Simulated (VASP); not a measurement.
# ScZn (Pm-3m) in VASP: further runs

Runs on ScZn. Level: PBEsol. Tasks: single point.

All numbers are computed with VASP 6.6.1; they aren't measurements. Logs are shortened: lines on timing, memory, paths and dates and some standing lists are left out, and cuts for length are marked.

**1. The cell of the first run**

It takes space group Pm-3m (No. 221, cubic). Conventional cell: a = 3.302 Å, b = 3.302 Å, c = 3.302 Å, α = 90.00°, β = 90.00°, γ = 90.00°. Sc (site symmetry m-3m) has 8 Zn at 2.86 Å and 6 Sc at 3.30 Å within 3.8 Å. Within 3.8 Å of Zn (site symmetry m-3m) lie 8 Sc at 2.86 Å and 6 Zn at 3.30 Å.

**2. Single point, PBEsol**

INCAR reads:

```
PREC = Accurate
ENCUT = 520
EDIFF = 1E-6
ISMEAR = -1
SIGMA = 0.1
LREAL = F
LASPH = T
NELM = 80
ALGO = Normal
ISIF = 2
LWAVE = F
LCHARG = F
GGA = PS
NBANDS = 18
```

KPOINTS reads:

```
Automatic mesh
0
Gamma
  10 10 10
```

POSCAR reads:

```
ScZn
1.0
    3.3016966501      0.0000000000      0.0000000000
    0.0000000000      3.3016966501      0.0000000000
    0.0000000000      0.0000000000      3.3016966501
Sc Zn
1 1
Direct
    0.0000000000      0.0000000000      0.0000000000
    0.5000000000      0.5000000000      0.5000000000
```

Potentials or basis: VASP PAW PBE potentials, release 64 (Sc_sv, Zn).

On the command line:

```console
$ cat potpaw_PBE.64/Sc_sv/POTCAR potpaw_PBE.64/Zn/POTCAR > POTCAR
$ mpirun -np 1 vasp_std > vasp.out
```

OUTCAR:

```text
PREC = Accurate
   ENCUT = 520
   EDIFF = 1E-6
   ISMEAR = -1
   LREAL = F
   LASPH = T
   NELM = 80
   ISIF = 2
   GGA = PS

 ion  position               nearest neighbor table
   1  0.000  0.000  0.000-   2 2.86   2 2.86   2 2.86   2 2.86   2 2.86   2 2.86   2 2.86   2 2.86

   2  0.500  0.500  0.500-   1 2.86   1 2.86   1 2.86   1 2.86   1 2.86   1 2.86   1 2.86   1 2.86

  LATTYP: Found a simple cubic cell.
 ALAT       =     3.3016966501

  Lattice vectors:

 A1 = (   3.3016966501,   0.0000000000,   0.0000000000)
 A2 = (   0.0000000000,   3.3016966501,   0.0000000000)
 A3 = (   0.0000000000,   0.0000000000,   3.3016966501)

Analysis of symmetry for initial positions (statically):
=====================================================================
 Subroutine PRICEL returns:
 Original cell was already a primitive cell.

 Routine SETGRP: Setting up the symmetry group for a
 simple cubic supercell.

 Subroutine GETGRP returns: Found 48 space group operations
 (whereof 48 operations were pure point group operations)
 out of a pool of 48 trial point group operations.

The static configuration has the point symmetry O_h .

Analysis of symmetry for dynamics (positions and initial velocities):
=====================================================================
 Subroutine PRICEL returns:
 Original cell was already a primitive cell.

 Routine SETGRP: Setting up the symmetry group for a
 simple cubic supercell.

 Subroutine GETGRP returns: Found 48 space group operations
 (whereof 48 operations were pure point group operations)
 out of a pool of 48 trial point group operations.

The dynamic configuration has the point symmetry O_h .

 Subroutine INISYM returns: Found 48 space group operations
 (whereof 48 operations are pure point group operations),
 and found     1 'primitive' translations

----------------------------------------------------------------------------------------

                                     Primitive cell

  volume of cell :      35.9925

  direct lattice vectors                    reciprocal lattice vectors
     3.301696650  0.000000000  0.000000000     0.302874584  0.000000000  0.000000000
     0.000000000  3.301696650  0.000000000     0.000000000  0.302874584  0.000000000
     0.000000000  0.000000000  3.301696650     0.000000000  0.000000000  0.302874584

  length of vectors
     3.301696650  3.301696650  3.301696650     0.302874584  0.302874584  0.302874584
[... 78 lines left out ...]
   LASPH  =      T    aspherical Exc in radial PAW
   ENCUT  =  520.0 eV  38.22 Ry    6.18 a.u.   6.14  6.14  6.14*2*pi/ulx,y,z
   NELM   =     80;   NELMIN=  2; NELMDL= -5     # of ELM steps
   EDIFF  = 0.1E-05   stopping-criterion for ELM
   LREAL  =      F    real-space projection
   EDIFFG = 0.1E-04   stopping-criterion for IOM
   NSW    =      0    number of steps for IOM
   IBRION =     -1    ionic relax: 0-MD 1-quasi-New 2-CG
   NFREE  =      0    steps in history (QN), initial steepest desc. (CG)
   ISIF   =      2    stress and relaxation
   ISYM   =      2    0-nonsym 1-usesym 2-fastsym
   POTIM  = 0.5000    time-step for ionic-motion
   TEBEG  =    0.0;   TEEND  =   0.0 temperature during run
   PSTRESS=    0.0 pullay stress
   NELECT =      23.0000    total number of electrons
   NUPDOWN=      -1.0000    fix difference up-down
   EMIN   =  10.00;   EMAX   =-10.00  energy-range for DOS
   EFERMI =   0.00;   METHOD = LEGACY
   ISMEAR =    -1;   SIGMA  =   0.10  broadening in eV -4-tet -1-fermi 0-gaus
   EFERMI_NEDOS =   21; number of points for ismear=-14 and -15
   IALGO  =     38    algorithm
   IMIX   =      4    mixing-type and parameters
     AMIX     =   0.40;   BMIX     =  1.00
     AMIX_MAG =   1.60;   BMIX_MAG =  1.00
  volume/ion in A,a.u.               =      18.00       121.44
  Fermi-wavevector in a.u.,A,eV,Ry     =   1.410090  2.664684 27.053209  1.988355
  Thomas-Fermi vector in A             =   2.532080
   LORBIT       =      0    0 simple, 1 ext, 2 COOP (PROOUT), +10 PAW based schemes
   GGA     = PS    functional components
   LHFCALC =     F    Hartree Fock is set to
   AEXX    =    0.0000 exact exchange contribution
   IVDW    =     0    specifies the selected vdW correction
   LEPSILON=     F    determine dielectric tensor
   LRPA    =     F    only Hartree local field effects (RPA)
 non-spin polarized calculation
  energy-cutoff  :      520.00
  volume of cell :       35.99
 maximum number of plane-waves:       992
 NGX is ok and might be reduce to    28
   NGX = 13   NGY = 13   NGZ = 13

 number of electron      23.0000013 magnetization

 Free energy of the ion-electron system (eV)
  ---------------------------------------------------
  ext. energy  EPLUGINS =         0.00000000
  ---------------------------------------------------
  free energy    TOTEN  =        -8.99218326 eV

  energy without entropy =       -8.93139835  energy(sigma->0) =       -8.96179080

 E-fermi :   3.7876     XC(G=0): -11.1364

 val. band max:        3.7811082564   @ k =   0.2000   0.2000   0.2000
 cond. band min:       3.7980740651   @ k =   0.5000   0.3000   0.1000
 fundamental gap:      0.0169658087
 Fermi energy:         3.7875927664

 k-point     1 :       0.0000    0.0000    0.0000
  band No.  band energies     occupation
      1     -45.5183      2.00000
      2     -24.1529      2.00000
      3     -24.1529      2.00000
      4     -24.1529      2.00000
      5      -4.0077      2.00000
      6      -3.4410      2.00000
[... 481 lines left out ...]
      5      -3.3426      2.00000
      6      -3.2911      2.00000
[... 10 lines left out ...]
     17      11.0493      0.00000
     18      11.4220      0.00000

 [... further k-points ...]

------------------------ aborting loop because EDIFF is reached ----------------------------------------

  FORCE on cell =-STRESS in cart. coord.  units (eV):
  Direction    XX          YY          ZZ          XY          YZ          ZX
  --------------------------------------------------------------------------------------
  -------------------------------------------------------------------------------------
  Total        0.0350320      0.0350320      0.0350320      0.0000000      0.0000000      0.0000000
  in kB        1.5594217      1.5594217      1.5594217      0.0000000      0.0000000      0.0000000
  external PRESSURE =       1.5594217 kB  Pullay stress =       0.0000000 kB

 VOLUME and BASIS-vectors are now :
 -----------------------------------------------------------------------------
  energy-cutoff  :      520.00
  volume of cell :       35.99
      direct lattice vectors                 reciprocal lattice vectors
     3.301696650  0.000000000  0.000000000     0.302874584  0.000000000  0.000000000
     0.000000000  3.301696650  0.000000000     0.000000000  0.302874584  0.000000000
     0.000000000  0.000000000  3.301696650     0.000000000  0.000000000  0.302874584

 POSITION                                       TOTAL-FORCE (eV/Angst)
 -----------------------------------------------------------------------------------
      0.00000      0.00000      0.00000         0.000000      0.000000      0.000000
      1.65085      1.65085      1.65085         0.000000      0.000000      0.000000
 -----------------------------------------------------------------------------------
    total drift:                                0.000000      0.000000      0.000000

  FREE ENERGIE OF THE ION-ELECTRON SYSTEM (eV)
  ---------------------------------------------------
  free  energy   TOTEN  =        -8.9921832630 eV

  energy  without entropy=       -8.9313983453  energy(sigma->0) =       -8.96179080
```

OSZICAR:

```text
N       E                     dE             d eps       ncg     rms          rms(c)
DAV:   1     0.154813621838E+03    0.15481E+03   -0.10817E+04  2040   0.158E+03
DAV:   2    -0.410015019247E+01   -0.15891E+03   -0.15681E+03  2016   0.394E+02
DAV:   3    -0.100990137064E+02   -0.59989E+01   -0.59578E+01  2662   0.927E+01
DAV:   4    -0.101871039406E+02   -0.88090E-01   -0.87989E-01  2654   0.104E+01
DAV:   5    -0.101892753768E+02   -0.21714E-02   -0.21714E-02  2722   0.152E+00    0.741E+00
DAV:   6    -0.907777109586E+01    0.11115E+01   -0.28592E+00  2626   0.230E+01    0.236E+00
DAV:   7    -0.900500194209E+01    0.72769E-01   -0.35296E-01  2688   0.540E+00    0.862E-01
DAV:   8    -0.899610171841E+01    0.89002E-02   -0.26113E-02  2658   0.237E+00    0.606E-01
DAV:   9    -0.899227266407E+01    0.38291E-02   -0.39759E-03  2102   0.815E-01    0.746E-02
DAV:  10    -0.899219859503E+01    0.74069E-04   -0.10231E-03  2616   0.347E-01    0.304E-02
DAV:  11    -0.899218413085E+01    0.14464E-04   -0.11747E-04  2626   0.107E-01    0.684E-03
DAV:  12    -0.899218326301E+01    0.86783E-06   -0.37115E-06  2588   0.244E-02
   1 F= -.89921833E+01 E0= -.89617908E+01  d E =-.607849E-01
```

stdout:

```text
POSCAR found type information on POSCAR ScZn
 POSCAR found :  2 types and       2 ions
 scaLAPACK will be used
 -----------------------------------------------------------------------------
|                                                                             |
|                                                                             |
|     You enforced a specific xc type in the INCAR file but a different       |
|     I HOPE YOU KNOW WHAT YOU ARE DOING!                                     |
|                                                                             |
 -----------------------------------------------------------------------------

 LDA part: xc-table for (Slater+PW92), standard interpolation
 POSCAR, INCAR and KPOINTS ok, starting setup
 FFT: planning ... GRIDC
 FFT: planning ... GRID_SOFT
 FFT: planning ... GRID
 WAVECAR not read
 entering main loop
```

Run time: 14 s. Hardware: 1 thread of Intel Xeon 6975P-C (Granite Rapids), shared host; peak memory 0.18 GiB.

What came out:

- Free energy: -8.9922 eV
- Pressure: 0.2 GPa
- Band gap on the k mesh: zero (an odd number of electrons rules out a gap without spin polarisation)

Levels at points of the mesh, in eV from the Fermi level:
```tsv
k point	band 9	band 10	band 11	band 12	band 13	band 14	band 15	band 16
(0.00, 0.00, 0.00)	-6.90	-6.90	0.09	0.09	3.09	3.09	3.09	5.60
(0.50, 0.00, 0.00)	-6.87	-4.44	-3.70	0.38	1.27	1.27	3.12	4.12
(0.50, 0.50, 0.00)	-6.72	-3.62	-0.58	-0.58	0.29	2.24	2.24	3.85
(0.50, 0.50, 0.50)	-6.71	-1.76	-1.76	-1.76	0.93	3.92	3.92	5.21
```

Caveat: the PAW data sets were made with another functional, which shifts forces and pressure a little.

**3. Single point, PBEsol, non-collinear spin, zero start, spin-orbit coupling**

INCAR reads:

```
PREC = Accurate
ENCUT = 520
EDIFF = 1E-6
ISMEAR = -1
SIGMA = 0.1
LREAL = False
LASPH = True
NELM = 150
ALGO = Normal
ISIF = 2
LWAVE = False
LCHARG = False
MAGMOM = 0 0 0 0 0 0
LORBIT = 11
LSORBIT = True
GGA_COMPAT = False
LORBMOM = True
LMAXMIX = 4
GGA = PS
NBANDS = 35
```

KPOINTS reads:

```
regular mesh
0
Gamma
  10 10 10
```

POSCAR is that of step 2.

Potentials or basis: VASP PAW PBE potentials, release 64 (Sc_sv, Zn).

On the command line:

```console
$ cat potpaw_PBE.64/Sc_sv/POTCAR potpaw_PBE.64/Zn/POTCAR > POTCAR
$ mpirun -np 1 vasp_ncl > vasp.out
```

It took 72 s on 1 thread of Intel Xeon 6975P-C (Granite Rapids), shared host; peak memory 0.31 GiB.

It converged, with:

```
Free energy                                           : -9.0007 eV
Pressure                                              : 0.2 GPa
Net moment                                            : 0.00 μB per cell
Valence electrons inside the program's atomic spheres : Sc 9.42; Zn 10.86
```

Moments on the atoms (μB; x, y, z):
```
Sc  0.00 0.00 0.00
Zn  0.00 0.00 0.00
```

Caveat: the PAW data sets were made with another functional, which shifts forces and pressure a little.

**4. Single point, PBEsol, non-collinear spin, zero start, spin-orbit coupling**

INCAR reads:

```
SYSTEM = ScZn
  ALGO = Normal
  EDIFF = 1E-6
  ENCUT = 520
  GGA = PS
  GGA_COMPAT = .False.
  ISIF = 2
  ISMEAR = -1
  LASPH = .True.
  LCHARG = .False.
  LMAXMIX = 4
  LORBIT = 11
  LORBMOM = .True.
  LREAL = .False.
  LSORBIT = .True.
  LWAVE = .False.
  MAGMOM = 0 0 0 0 0 0
  NBANDS = 35
  NELM = 150
  PREC = Accurate
  SIGMA = 0.1
```

KPOINTS reads:

```
k-points
0
Gamma
  10 10 10
  0 0 0
```

POSCAR is that of step 3.

Potentials or basis: VASP PAW PBE potentials, release 64 (Sc_sv, Zn).

On the command line:

```console
$ cat potpaw_PBE.64/Sc_sv/POTCAR potpaw_PBE.64/Zn/POTCAR > POTCAR
$ mpirun -np 1 vasp_ncl > vasp.out
```

OUTCAR:

```text
SYSTEM = ScZn
   EDIFF = 1E-6
   ENCUT = 520
   GGA = PS
   ISIF = 2
   ISMEAR = -1
   LASPH = .True.
   LORBIT = 11
   LREAL = .False.
   LSORBIT = .True.
   NELM = 150
   PREC = Accurate

 ion  position               nearest neighbor table
   1  0.000  0.000  0.000-   2 2.86   2 2.86   2 2.86   2 2.86   2 2.86   2 2.86   2 2.86   2 2.86

   2  0.500  0.500  0.500-   1 2.86   1 2.86   1 2.86   1 2.86   1 2.86   1 2.86   1 2.86   1 2.86

  LATTYP: Found a simple cubic cell.
 ALAT       =     3.3016966501

  Lattice vectors:

[... 1206 lines left out ...]
    -0.0002393    -0.0002393    -0.0006498     0.0000000    -0.0002166
    -0.0008664    -0.0002166     0.0000000    -0.0002166     0.0000000
 l=   3
     0.0000000     0.0000000     0.0000000     0.0000000     0.0000000     0.0000000     0.0000000
     0.0000000     0.0000000     0.0000000     0.0000000     0.0000000     0.0000000     0.0000000
     0.0000000     0.0000000     0.0000000     0.0000000     0.0000000     0.0000000     0.0000000
     0.0000000     0.0000000     0.0000000     0.0000000     0.0000000     0.0000000     0.0000000
     0.0000000     0.0000000     0.0000000     0.0000000     0.0000000     0.0000000     0.0000000
     0.0000000     0.0000000     0.0000000     0.0000000     0.0000000     0.0000000     0.0000000
     0.0000000     0.0000000     0.0000000     0.0000000     0.0000000     0.0000000     0.0000000

 total charge

# of ion       s       p       d       tot
------------------------------------------
    1        2.229   6.151   1.037   9.417
    2        0.674   0.508   9.678  10.859
--------------------------------------------------
tot          2.903   6.659  10.714  20.276

 magnetization (x)

# of ion       s       p       d       tot
------------------------------------------
    1        0.000   0.000  -0.000   0.000
    2        0.000   0.000  -0.000   0.000
--------------------------------------------------
tot          0.000   0.000  -0.000   0.000

 magnetization (y)

# of ion       s       p       d       tot
------------------------------------------
    1        0.000   0.000  -0.000   0.000
    2        0.000   0.000  -0.000   0.000
--------------------------------------------------
tot          0.000   0.000  -0.000   0.000

 magnetization (z)

# of ion       s       p       d       tot
------------------------------------------
    1       -0.000   0.000   0.000   0.000
    2        0.000   0.000  -0.000   0.000
--------------------------------------------------
tot         -0.000   0.000   0.000   0.000
```

OSZICAR:

```text
N       E                     dE             d eps       ncg     rms          rms(c)
DAV:   1     0.244816771441E+03    0.24482E+03   -0.10230E+04  3928   0.170E+03
DAV:   2     0.799009088068E+01   -0.23683E+03   -0.23039E+03  3968   0.512E+02
DAV:   3    -0.980240457140E+01   -0.17792E+02   -0.17281E+02  5146   0.166E+02
DAV:   4    -0.101940849698E+02   -0.39168E+00   -0.38694E+00  5774   0.233E+01
DAV:   5    -0.101985712916E+02   -0.44863E-02   -0.44838E-02  5416   0.259E+00    0.751E+00
DAV:   6    -0.908299114056E+01    0.11156E+01   -0.23388E+00  5335   0.238E+01    0.242E+00
DAV:   7    -0.901417899404E+01    0.68812E-01   -0.28793E-01  5688   0.608E+00    0.889E-01
DAV:   8    -0.900484705275E+01    0.93319E-02   -0.26720E-02  5418   0.266E+00    0.648E-01
DAV:   9    -0.900081163846E+01    0.40354E-02   -0.46021E-03  4547   0.903E-01    0.941E-02
DAV:  10    -0.900066347458E+01    0.14816E-03   -0.83248E-04  5872   0.412E-01    0.335E-02
DAV:  11    -0.900066380784E+01   -0.33326E-06   -0.31318E-05  4957   0.632E-02    0.183E-02
DAV:  12    -0.900066155372E+01    0.22541E-05   -0.10221E-05  5285   0.373E-02    0.432E-03
DAV:  13    -0.900066129414E+01    0.25958E-06   -0.11772E-06  3818   0.158E-02
   1 F= -.90006613E+01 E0= -.89702707E+01  d E =-.607813E-01  mag=    -0.0000     0.0000     0.0000
```

Run time: 71 s. Hardware: 1 thread of Intel Xeon 6975P-C (Granite Rapids), shared host; peak memory 0.31 GiB.

What came out:

```
Free energy                                           : -9.0007 eV
Pressure                                              : 0.2 GPa
Net moment                                            : 0.00 μB per cell
Valence electrons inside the program's atomic spheres : Sc 9.42; Zn 10.86
```

Moments on the atoms (μB; x, y, z):
```
Sc  0.00 0.00 0.00
Zn  0.00 0.00 0.00
```

Caveat: the PAW data sets were made with another functional, which shifts forces and pressure a little.
